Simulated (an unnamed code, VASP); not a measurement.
**Cross-check of LiF (Griceite) between VASP and the unnamed code**

Wanted: the spread between two codes on one cell, functional and k mesh.

Calculated with the unnamed code; plane waves, with VASP 6.6.1 beside it; band structure at r2SCAN-EpsX.

## 1. The structure

It takes space group Fm-3m (No. 225, cubic). Conventional cell: a = 4.028 Å, b = 4.028 Å, c = 4.028 Å, α = 90.00°, β = 90.00°, γ = 90.00°. F has 6 Li at 2.01 Å nearest. Nearest to Li lie 6 F at 2.01 Å. Farther neighbours and most contacts between anions are not listed.

Structure file:

```
F Li
1.0
     0.00000    2.01400    2.01400
     2.01400    0.00000    2.01400
     2.01400    2.01400    0.00000
F Li
1 1
Direct
  0.50000 0.50000 0.50000
  0.00000 0.00000 0.00000
```

## 2. VASP: band structure, r2SCAN-EpsX

Levels along a path test the potential and the projectors away from the mesh points.

Lines of VASP's logs that name or quote its potential files are left out.

INCAR reads:

```
SYSTEM = LiF
PREC = Accurate
ENCUT = 580
EDIFF = 1E-06
NELM = 100
ISMEAR = 0
SIGMA = 0.03
LREAL = .FALSE.
ALGO = Normal
LHFCALC = .TRUE.
AEXX = 0.479
METAGGA = R2SCAN
LASPH = .TRUE.
NBANDS = 11
PRECFOCK = Fast
HFRCUT = -1
LORBIT = 11
LWAVE = .FALSE.
LCHARG = .FALSE.
KPAR = 4
```

POSCAR reads:

```
LiF
1.0
    0.0000000000      2.0140000000      2.0140000000
    2.0140000000      0.0000000000      2.0140000000
    2.0140000000      2.0140000000      0.0000000000
F Li
1 1
Direct
    0.5000000000      0.5000000000      0.5000000000
    0.0000000000      0.0000000000      0.0000000000
```

KPOINTS reads:

```
Automatic mesh
0
Gamma
6 6 6
0 0 0
```

KPOINTS_OPT reads:

```
Line mode
10
Line-mode
Reciprocal
  0.00000000   0.00000000   0.00000000 GAMMA
  0.50000000   0.00000000   0.50000000 X

  0.50000000   0.00000000   0.50000000 X
  0.50000000   0.25000000   0.75000000 W

  0.50000000   0.25000000   0.75000000 W
  0.37500000   0.37500000   0.75000000 K

  0.37500000   0.37500000   0.75000000 K
  0.00000000   0.00000000   0.00000000 GAMMA

  0.00000000   0.00000000   0.00000000 GAMMA
  0.50000000   0.50000000   0.50000000 L

  0.50000000   0.50000000   0.50000000 L
  0.62500000   0.25000000   0.62500000 U

  0.62500000   0.25000000   0.62500000 U
  0.50000000   0.25000000   0.75000000 W

  0.50000000   0.25000000   0.75000000 W
  0.50000000   0.50000000   0.50000000 L

  0.50000000   0.50000000   0.50000000 L
  0.37500000   0.37500000   0.75000000 K

  0.62500000   0.25000000   0.62500000 U
  0.50000000   0.00000000   0.50000000 X
```

PAW data sets: F and Li_sv (PBE family, release 64).

The run is started by

```sh
mpirun -np 4 vasp_std
```

Numbers of over 12 decimals in the logs are rounded to 6 here.

Output:

```text
[banner, memory and clock lines left out]
running    4 mpi-ranks, on    1 nodes
 distrk:  each k-point on    1 cores,    4 groups
 distr:  one band on    1 cores,    1 groups

 POSCAR found type information on POSCAR F Li
 POSCAR found :  2 types and       2 ions
|                                                                             |
|               ----> ADVICE to this user running VASP <----                  |
|                                                                             |
|     You enforced a specific xc type in the INCAR file but a different       |
|     [... a line on the potential file left out ...]
|     I HOPE YOU KNOW WHAT YOU ARE DOING!                                     |
|                                                                             |

 LDA part: xc-table for (None), standard interpolation
 found WAVECAR, reading the header
 POSCAR, INCAR and KPOINTS ok, starting setup
 FFT: planning ... GRIDC
 FFT: planning ... GRID_SOFT
 FFT: planning ... GRID
 HFRCUT set to (new)   9.444765
 reading WAVECAR
 the WAVECAR file was read successfully
 initial charge from wavefunction
 entering main loop
       N       E                     dE             d eps       ncg     rms          rms(c)
DAV:   1    -0.152100268570E+02   -0.15210E+02   -0.22891E+00   352   0.119E+01    0.114E+00
DAV:   2    -0.152260405587E+02   -0.16014E-01   -0.98120E-02   376   0.325E+00    0.686E-01
DAV:   3    -0.152144536981E+02    0.11587E-01   -0.44189E-02   373   0.191E+00    0.326E-01
DAV:   4    -0.152154194158E+02   -0.96572E-03   -0.93910E-03   376   0.730E-01    0.262E-01
DAV:   5    -0.152150652354E+02    0.35418E-03   -0.32821E-04   386   0.212E-01    0.156E-01
DAV:   6    -0.152148840054E+02    0.18123E-03   -0.53706E-04   382   0.249E-01    0.687E-02
DAV:   7    -0.152148910343E+02   -0.70289E-05   -0.13209E-04   385   0.128E-01    0.340E-02
DAV:   8    -0.152148861410E+02    0.48933E-05   -0.17918E-05   390   0.509E-02    0.199E-02
DAV:   9    -0.152148812437E+02    0.48974E-05   -0.88975E-06   391   0.283E-02    0.124E-02
DAV:  10    -0.152148789893E+02    0.22544E-05   -0.29873E-06   388   0.165E-02    0.811E-03
DAV:  11    -0.152148772387E+02    0.17506E-05   -0.57516E-07   386   0.951E-03    0.495E-03
DAV:  12    -0.152148759509E+02    0.12878E-05   -0.21978E-07   386   0.642E-03    0.280E-03
DAV:  13    -0.152148750649E+02    0.88597E-06   -0.85302E-08   387   0.396E-03
   1 F= -.15214875E+02 E0= -.15214875E+02  d E =-.386207E-16
 Start KPOINTS_OPT (optional k-point list driver)
k-point batch [1-16\100]
       N       E                     dE             ncg
DAV:   1    -0.215554954116E+04   -0.82546E+04      360
DAV:   2    -0.312940084233E+04   -0.97385E+03      403
DAV:   3    -0.316671818368E+04   -0.37317E+02      464
DAV:   4    -0.316723255317E+04   -0.51437E+00      451
DAV:   5    -0.316723546839E+04   -0.29152E-02      521
DAV:   6    -0.316723548151E+04   -0.13113E-04      488
DAV:   7    -0.316723548156E+04   -0.58851E-07      469
[...]
k-point batch [97-100\100]
       N       E                     dE             ncg
DAV:   1     0.596173946293E+04   -0.27663E+04       96
DAV:   2     0.574863306559E+04   -0.21311E+03      106
DAV:   3     0.574287592055E+04   -0.57571E+01      122
DAV:   4     0.574282996603E+04   -0.45955E-01      114
DAV:   5     0.574282981716E+04   -0.14887E-03      125
DAV:   6     0.574282981664E+04   -0.52544E-06      116
```

Hardware: 4 MPI ranks of AMD EPYC 9R45 (Zen 5), shared host.

Parts of OUTCAR (step 2):

```text
ion  position               nearest neighbor table
   1  0.500  0.500  0.500-   2 2.01   2 2.01   2 2.01   2 2.01   2 2.01   2 2.01
   2  0.000  0.000  0.000-   1 2.01   1 2.01   1 2.01   1 2.01   1 2.01   1 2.01

  LATTYP: Found a face centered cubic cell.
 ALAT       =     4.0280000000

 Subroutine GETGRP returns: Found 48 space group operations
 (whereof 48 operations were pure point group operations)

The static configuration has the point symmetry O_h .

 Found     16 irreducible k-points:

   k-points           NKPTS =     16   k-points in BZ     NKDIM =    216   number of bands    NBANDS=     11

   dimension x,y,z NGX =    24 NGY =   24 NGZ =   24
   dimension x,y,z NGXF=    48 NGYF=   48 NGZF=   48

   ENCUT  =  580.0 eV  42.63 Ry    6.53 a.u.   5.59  5.59  5.59*2*pi/ulx,y,z

   NELECT =      10.0000    total number of electrons

 k-points in reciprocal lattice and weights: Automatic mesh
   0.00000000  0.00000000  0.00000000       0.005
   0.16666667  0.00000000  0.00000000       0.037
   0.33333333  0.00000000  0.00000000       0.037
   0.50000000  0.00000000  0.00000000       0.019
   0.16666667  0.16666667  0.00000000       0.028
   0.33333333  0.16666667  0.00000000       0.111
   0.50000000  0.16666667  0.00000000       0.111
  -0.33333333  0.16666667  0.00000000       0.111
  -0.16666667  0.16666667  0.00000000       0.056
[...]
-0.33333333  0.33333333  0.16666667       0.111
  -0.33333333  0.50000000  0.16666667       0.056

  exchange ACFDT corr.  =         0.00000000  see jH, gK, PRB 81, 115126

 average (electrostatic) potential at core
       1 -64.0736       2 -51.4617

 E-fermi :  -5.2368

 k-point     1 :       0.0000    0.0000    0.0000
  band No.  band energies     occupation
      1     -50.7721      2.00000
      2     -28.8133      2.00000
      3      -5.3995      2.00000
      4      -5.3995      2.00000
      5      -5.3995      2.00000
      6       9.9572      0.00000
      7      25.6126      0.00000
      8      25.6127      0.00000
      9      26.1377      0.00000
     10      26.2123      0.00000
    ...

 k-point     2 :       0.1667    0.0000    0.0000
  band No.  band energies     occupation
      1     -50.7570      2.00000
      2     -28.7014      2.00000
      3      -6.1844      2.00000
      4      -5.4708      2.00000
      5      -5.4708      2.00000
      6      10.7326      0.00000
      7      20.8884      0.00000
      8      23.4963      0.00000
      9      23.4966      0.00000
     10      27.7812      0.00000
    ...

 k-point     3 :       0.3333    0.0000    0.0000
  band No.  band energies     occupation
      1     -50.7269      2.00000
      2     -28.4655      2.00000
      3      -7.5715      2.00000
      4      -5.6076      2.00000
      5      -5.6075      2.00000
      6      11.6652      0.00000
      7      18.5196      0.00000
      8      21.3097      0.00000
      9      21.3100      0.00000
     10      30.0936      0.00000
    ...

  energy-cutoff  :      580.00
  volume of cell :       16.34
      direct lattice vectors                 reciprocal lattice vectors
     0.000000000  2.014000000  2.014000000    -0.248262165  0.248262165  0.248262165
     2.014000000  0.000000000  2.014000000     0.248262165 -0.248262165  0.248262165
     2.014000000  2.014000000  0.000000000     0.248262165  0.248262165 -0.248262165

 POSITION                                       TOTAL-FORCE (eV/Angst)
 -----------------------------------------------------------------------------------
      2.01400      2.01400      2.01400         0.000000      0.000000      0.000000
      0.00000      0.00000      0.00000        -0.000000     -0.000000     -0.000000
 -----------------------------------------------------------------------------------
    total drift:                                0.000000      0.000000      0.000000

  FREE ENERGIE OF THE ION-ELECTRON SYSTEM (eV)
  ---------------------------------------------------
  free  energy   TOTEN  =       -15.2148750649 eV

  energy  without entropy=      -15.2148750649  energy(sigma->0) =      -15.21487506

 total charge
# of ion       s       p       d       tot
------------------------------------------
    1        1.742   4.470   0.000   6.213
    2        2.011   0.027   0.000   2.038
--------------------------------------------------
tot          3.753   4.498   0.000   8.251

[... 3 further parts left out ...]
```

[end of part 1 of 2]

[Lines on the potential files, build, host, timing and source positions are cut from VASP's logs without a mark.]

[Logs are printed without paths, hosts, clocks, repeated set-up lines and the standing remarks that a program may print on its own settings, such as how far it seeks lower states.]

[Hosts, paths, dates, database ids (printed as entryN), source tags and the programs' standing remarks are cut or masked in the printed files.]
